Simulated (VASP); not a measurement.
# BIr (P-6m2) in VASP: a series of runs

BIr is run at these levels: r2SCAN; tasks: single point.

All numbers are computed with VASP 6.6.1; they aren't measurements. Logs are shortened: lines on timing, memory, paths and dates and some standing lists are left out, and cuts for length are marked.

**1. The cell of the first run**

Symmetry: P-6m2, No. 187, hexagonal system. The conventional cell has a = 3.042 Å, b = 3.042 Å, c = 2.703 Å, α = 90.00°, β = 90.00°, γ = 120.00°. Within 2.9 Å of B (site symmetry -6m2) lie 6 Ir at 2.22 Å and 2 B at 2.70 Å. Within 2.9 Å of Ir (site symmetry -6m2) lie 6 B at 2.22 Å and 2 Ir at 2.70 Å.

**2. Single point, r2SCAN**

Contents of POSCAR:

```
BIr
1.0
    3.0421080792      0.0000000000      0.0000000000
   -1.5210540396      2.6345428776      0.0000000000
    0.0000000000      0.0000000000      2.7029723100
B Ir
1 1
Direct
    0.3333333333      0.6666666667      0.5000000000
    0.0000000000      0.0000000000      0.0000000000
```

Contents of INCAR.step1:

```
SYSTEM = BIr
ALGO     = Normal         ! electronic algorithm
EDIFF    = 1E-5           ! SCF threshold, eV
ENCUT    = 550            ! plane-wave cutoff, eV
GGA      = PE             ! functional
GGA_COMPAT= .False.      
ISMEAR   = 0              ! smearing method
LASPH    = .True.         ! aspherical terms in the spheres
LCHARG   = .False.        ! write CHGCAR
LREAL    = .False.        ! projectors in reciprocal space
LWAVE    = .True.         ! write WAVECAR
NBANDS   = 17             ! bands
NELM     = 120            ! most SCF steps
PREC     = Accurate       ! precision mode
SIGMA    = 0.15           ! smearing width, eV
```

Contents of INCAR.step2:

```
SYSTEM = BIr
ALGO     = Normal         ! electronic algorithm
EDIFF    = 1E-6           ! SCF threshold, eV
ENCUT    = 550            ! plane-wave cutoff, eV
GGA_COMPAT= .False.      
ISIF     = 2              ! what is computed and relaxed
ISMEAR   = 0              ! smearing method
ISTART   = 1            
LASPH    = .True.         ! aspherical terms in the spheres
LCHARG   = .True.         ! write CHGCAR
LELF     = .True.         ! ELF
LMIXTAU  = .True.       
LREAL    = .False.        ! projectors in reciprocal space
LVHAR    = .True.       
LWAVE    = .False.        ! write WAVECAR
METAGGA  = R2SCAN         ! meta-GGA
NBANDS   = 17             ! bands
NELM     = 120            ! most SCF steps
PREC     = Accurate       ! precision mode
SIGMA    = 0.15           ! smearing width, eV
```

Contents of KPOINTS:

```
k-points
0
Gamma
  18 18 18
  0 0 0
```

Potentials or basis: VASP PAW PBE potentials, release 64 (B, Ir_sv_GW).

The run is started by

```bash
> cat potpaw_PBE.64/B/POTCAR potpaw_PBE.64/Ir_sv_GW/POTCAR > POTCAR
> cp INCAR.step1 INCAR
> mpirun -np 1 vasp_std > vasp.out
> cp INCAR.step2 INCAR
> mpirun -np 1 vasp_std > vasp.out
```

OUTCAR:

```text
SYSTEM = BIr
   EDIFF = 1E-6
   ENCUT = 550
   ISIF = 2
   ISMEAR = 0
   ISTART = 1
   LASPH = .True.
   LREAL = .False.
   METAGGA = R2SCAN
   NELM = 120
   PREC = Accurate

 ion  position               nearest neighbor table
   1  0.333  0.667  0.500-   2 2.22   2 2.22   2 2.22   2 2.22   2 2.22   2 2.22
   2  0.000  0.000  0.000-   1 2.22   1 2.22   1 2.22   1 2.22   1 2.22   1 2.22

  LATTYP: Found a hexagonal cell.
 ALAT       =     3.0421080792
 C/A-ratio  =     0.8885194870

  Lattice vectors:

 A1 = (   3.0421080792,   0.0000000000,   0.0000000000)
 A2 = (  -1.5210540396,   2.6345428776,   0.0000000000)
 A3 = (   0.0000000000,   0.0000000000,   2.7029723100)

Analysis of symmetry for initial positions (statically):
=====================================================================
 Subroutine PRICEL returns:
 Original cell was already a primitive cell.

 Routine SETGRP: Setting up the symmetry group for a
 hexagonal supercell.

 Subroutine GETGRP returns: Found 12 space group operations
 (whereof 12 operations were pure point group operations)
 out of a pool of 24 trial point group operations.

The static configuration has the point symmetry D_3h.

Analysis of symmetry for dynamics (positions and initial velocities):
=====================================================================
 Subroutine PRICEL returns:
 Original cell was already a primitive cell.

 Routine SETGRP: Setting up the symmetry group for a
 hexagonal supercell.

 Subroutine GETGRP returns: Found 12 space group operations
 (whereof 12 operations were pure point group operations)
 out of a pool of 24 trial point group operations.

The dynamic configuration has the point symmetry D_3h.

 Subroutine INISYM returns: Found 12 space group operations
 (whereof 12 operations are pure point group operations),
 and found     1 'primitive' translations

----------------------------------------------------------------------------------------

                                     Primitive cell

  volume of cell :      21.6631

  direct lattice vectors                    reciprocal lattice vectors
     3.042108079  0.000000000  0.000000000     0.328719419  0.189786245  0.000000000
    -1.521054040  2.634542878  0.000000000     0.000000000  0.379572490  0.000000000
     0.000000000  0.000000000  2.702972310     0.000000000  0.000000000  0.369963094

  length of vectors
     3.042108079  3.042108079  2.702972310     0.379572490  0.379572490  0.369963094

  position of ions in fractional coordinates (direct lattice)
     0.333333333  0.666666667  0.500000000
     0.000000000  0.000000000  0.000000000

  ion indices of the primitive-cell ions
   primitive index   ion index
                 1           1
                 2           2

----------------------------------------------------------------------------------------

 KPOINTS: k-points

Automatic generation of k-mesh.
 Grid dimensions read from file:
 generate k-points for:   18   18   18

 Generating k-lattice:

  Cartesian coordinates                     Fractional coordinates (reciprocal lattice)
     0.018262190  0.010543680  0.000000000     0.055555556  0.000000000  0.000000000
     0.000000000  0.021087361  0.000000000     0.000000000  0.055555556  0.000000000
     0.000000000  0.000000000  0.020553505     0.000000000  0.000000000  0.055555556

  Length of vectors
     0.021087361  0.021087361  0.020553505

  Shift w.r.t. Gamma in fractional coordinates (k-lattice)
     0.000000000  0.000000000  0.000000000

 Subroutine IBZKPT returns following result:
 ===========================================

 Found    370 irreducible k-points:

 Following reciprocal coordinates:
            Coordinates               Weight
  0.000000  0.000000  0.000000      1.000000
  0.055556  0.000000  0.000000      6.000000
  0.111111  0.000000  0.000000      6.000000
  0.166667  0.000000  0.000000      6.000000
  0.222222  0.000000  0.000000      6.000000
  0.277778  0.000000  0.000000      6.000000
[... 16 lines left out ...]
  0.333333  0.111111  0.000000     12.000000
  0.388889  0.111111  0.000000     12.000000
 [... further k-points ...]
   k-points           NKPTS =    370   k-points in BZ     NKDIM =    370   number of bands    NBANDS=     17
   number of dos      NEDOS =    301   number of ions     NIONS =      2
   total plane-waves  NPLWV =  13824
   dimension x,y,z NGX =    24 NGY =   24 NGZ =   24
   dimension x,y,z NGXF=    48 NGYF=   48 NGZF=   48
   ions per type =               1   1
   NGX,Y,Z   is equivalent  to a cutoff of  13.12, 13.12, 14.76 a.u.
   NGXF,Y,Z  is equivalent  to a cutoff of  26.23, 26.23, 29.52 a.u.
 SYSTEM =  BIr
   PREC   = accura    normal or accurate (medium, high low for compatibility)
   ISTART =      1    job   : 0-new  1-cont  2-samecut
   ICHARG =      0    charge: 1-file 2-atom 10-const
   ISPIN  =      1    spin polarized calculation?
   LNONCOLLINEAR =      F non collinear calculations
   LSORBIT =      F    spin-orbit coupling
   LASPH  =      T    aspherical Exc in radial PAW
   ENCUT  =  550.0 eV  40.42 Ry    6.36 a.u.   5.82  5.82  5.17*2*pi/ulx,y,z
   NELM   =    120;   NELMIN=  2; NELMDL=  0     # of ELM steps
   EDIFF  = 0.1E-05   stopping-criterion for ELM
   LREAL  =      F    real-space projection
   EDIFFG = 0.1E-04   stopping-criterion for IOM
   NSW    =      0    number of steps for IOM
   IBRION =     -1    ionic relax: 0-MD 1-quasi-New 2-CG
   NFREE  =      0    steps in history (QN), initial steepest desc. (CG)
   ISIF   =      2    stress and relaxation
   ISYM   =      2    0-nonsym 1-usesym 2-fastsym
   POTIM  = 0.5000    time-step for ionic-motion
   TEBEG  =    0.0;   TEEND  =   0.0 temperature during run
   PSTRESS=    0.0 pullay stress
   NELECT =      20.0000    total number of electrons
   NUPDOWN=      -1.0000    fix difference up-down
   EMIN   =  10.00;   EMAX   =-10.00  energy-range for DOS
   EFERMI =   0.00;   METHOD = LEGACY
   ISMEAR =     0;   SIGMA  =   0.15  broadening in eV -4-tet -1-fermi 0-gaus
   EFERMI_NEDOS =   21; number of points for ismear=-14 and -15
   IALGO  =     38    algorithm
   IMIX   =      4    mixing-type and parameters
     AMIX     =   0.40;   BMIX     =  1.00
     AMIX_MAG =   1.60;   BMIX_MAG =  1.00
  volume/ion in A,a.u.               =      10.83        73.10
  Fermi-wavevector in a.u.,A,eV,Ry     =   1.594083  3.012381 34.573783  2.541101
  Thomas-Fermi vector in A             =   2.692213
   LORBIT       =      0    0 simple, 1 ext, 2 COOP (PROOUT), +10 PAW based schemes
   METAGGA = R2SCAN    functional components
   LHFCALC =     F    Hartree Fock is set to
   AEXX    =    0.0000 exact exchange contribution
   IVDW    =     0    specifies the selected vdW correction
   LEPSILON=     F    determine dielectric tensor
   LRPA    =     F    only Hartree local field effects (RPA)
 non-spin polarized calculation
 Gauss-broadening in eV      SIGMA  =   0.15
  energy-cutoff  :      550.00
  volume of cell :       21.66
 maximum number of plane-waves:       646
 NGX is ok and might be reduce to    24
   NGX = 11   NGY = 11   NGZ = 11

 number of electron      20.0000000 magnetization

 Free energy of the ion-electron system (eV)
  ---------------------------------------------------
  ext. energy  EPLUGINS =         0.00000000
  ---------------------------------------------------
  free energy    TOTEN  =       -60.68115749 eV

  energy without entropy =      -60.67145613  energy(sigma->0) =      -60.67630681

 E-fermi :  10.7319     XC(G=0): -14.6588

 val. band max:       10.7281003976   @ k =   0.4444   0.1111   0.1111
 cond. band min:      10.7361465159   @ k =   0.3889   0.2222   0.3889
 fundamental gap:      0.0080461183
 Fermi energy:        10.7319420705

 k-point     1 :       0.0000    0.0000    0.0000
  band No.  band energies     occupation
      1     -84.3327      2.00000
      2     -40.5621      2.00000
      3     -40.4357      2.00000
      4     -40.4357      2.00000
      5      -3.1902      2.00000
      6       4.1113      2.00000
[... 9 lines left out ...]
     16      25.2450      0.00000
     17      26.0806      0.00000

 k-point     2 :       0.0556    0.0000    0.0000
  band No.  band energies     occupation
      1     -84.3324      2.00000
      2     -40.5614      2.00000
      3     -40.4421      2.00000
      4     -40.4373      2.00000
      5      -3.1142      2.00000
      6       4.1202      2.00000
[... 9 lines left out ...]
     16      25.4654      0.00000
     17      26.6828      0.00000

 k-point     3 :       0.1111    0.0000    0.0000
  band No.  band energies     occupation
      1     -84.3312      2.00000
      2     -40.5592      2.00000
      3     -40.4602      2.00000
      4     -40.4416      2.00000
      5      -2.8899      2.00000
      6       4.1287      2.00000
[... 9 lines left out ...]
     16      26.0806      0.00000
     17      27.4916      0.00000

 k-point     4 :       0.1667    0.0000    0.0000
  band No.  band energies     occupation
      1     -84.3300      2.00000
      2     -40.5560      2.00000
      3     -40.4887      2.00000
      4     -40.4490      2.00000
      5      -2.5293      2.00000
      6       4.0773      2.00000
[... 9 lines left out ...]
     16      26.9863      0.00000
     17      27.8531      0.00000

 k-point     5 :       0.2222    0.0000    0.0000
  band No.  band energies     occupation
      1     -84.3281      2.00000
      2     -40.5519      2.00000
      3     -40.5233      2.00000
      4     -40.4573      2.00000
      5      -2.0530      2.00000
      6       3.9059      2.00000
[... 9 lines left out ...]
     16      27.4608      0.00000
     17      28.0673      0.00000

 k-point     6 :       0.2778    0.0000    0.0000
  band No.  band energies     occupation
      1     -84.3263      2.00000
      2     -40.5601      2.00000
      3     -40.5475      2.00000
      4     -40.4666      2.00000
      5      -1.4928      2.00000
      6       3.6449      2.00000
[... 9 lines left out ...]
     16      26.6060      0.00000
     17      29.1892      0.00000
[... 281 lines left out ...]
 k-point    21 :       0.2222    0.1111    0.0000
  band No.  band energies     occupation
      1     -84.3260      2.00000
      2     -40.5644      2.00000
      3     -40.5465      2.00000
      4     -40.4767      2.00000
      5      -1.2967      2.00000
      6       3.5658      2.00000
[... 9 lines left out ...]
     16      26.5848      0.00000
     17      29.5916      0.00000

 k-point    22 :       0.2778    0.1111    0.0000
  band No.  band energies     occupation
      1     -84.3245      2.00000
      2     -40.5941      2.00000
      3     -40.5429      2.00000
      4     -40.4877      2.00000
      5      -0.7018      2.00000
      6       3.2975      2.00000
[... 9 lines left out ...]
     16      26.0904      0.00000
     17      29.9114      0.00000

 k-point    23 :       0.3333    0.1111    0.0000
  band No.  band energies     occupation
      1     -84.3232      2.00000
      2     -40.6183      2.00000
      3     -40.5398      2.00000
      4     -40.4965      2.00000
      5      -0.1338      2.00000
      6       3.0575      2.00000
[... 9 lines left out ...]
     16      26.7499      0.00000
     17      30.0289      0.00000

 k-point    24 :       0.3889    0.1111    0.0000
  band No.  band energies     occupation
      1     -84.3224      2.00000
      2     -40.6340      2.00000
      3     -40.5380      2.00000
      4     -40.5021      2.00000
      5       0.3031      2.00000
      6       2.8781      2.00000
[... 9 lines left out ...]
     16      27.4380      0.00000
     17      30.2368      0.00000

 [... further k-points ...]

------------------------ aborting loop because EDIFF is reached ----------------------------------------

  FORCE on cell =-STRESS in cart. coord.  units (eV):
  Direction    XX          YY          ZZ          XY          YZ          ZX
  --------------------------------------------------------------------------------------
  -------------------------------------------------------------------------------------
  Total       -0.4835308     -0.4835308     -0.4591265      0.0000000     -0.0000000      0.0000000
  in kB      -35.7612935    -35.7612935    -33.9563821      0.0000000     -0.0000000      0.0000000
  external PRESSURE =     -35.1596563 kB  Pullay stress =       0.0000000 kB

 VOLUME and BASIS-vectors are now :
 -----------------------------------------------------------------------------
  energy-cutoff  :      550.00
  volume of cell :       21.66
      direct lattice vectors                 reciprocal lattice vectors
     3.042108079  0.000000000  0.000000000     0.328719419  0.189786245  0.000000000
    -1.521054040  2.634542878  0.000000000     0.000000000  0.379572490  0.000000000
     0.000000000  0.000000000  2.702972310     0.000000000  0.000000000  0.369963094

 POSITION                                       TOTAL-FORCE (eV/Angst)
 -----------------------------------------------------------------------------------
     -0.00000      1.75636      1.35149         0.000000      0.000000      0.000000
      0.00000      0.00000      0.00000        -0.000000      0.000000      0.000000
 -----------------------------------------------------------------------------------
    total drift:                               -0.000000      0.000000      0.000000

  FREE ENERGIE OF THE ION-ELECTRON SYSTEM (eV)
  ---------------------------------------------------
  free  energy   TOTEN  =       -60.6811574943 eV

  energy  without entropy=      -60.6714561336  energy(sigma->0) =      -60.67630681
```

Run time: 6.8 min. Hardware: 1 thread of AMD EPYC 7R13 (Zen 3), shared host; peak memory 0.25 GiB.

What came out:

- Free energy: -60.6812 eV
- Pressure: -3.5 GPa
- Band gap on the k mesh: zero (bands 10 and 11 overlap by 1.45 eV)

Stress tensor (GPa, compression positive):
```
-3.58  0.00  0.00
 0.00 -3.58  0.00
 0.00  0.00 -3.40
```

Caveat: the cell stands under tension; the PAW data sets were made with another functional, which shifts forces and pressure a little; spin-orbit coupling is left out, which moves the levels of the heavy elements.

(Part 1 of 2 ends here.)
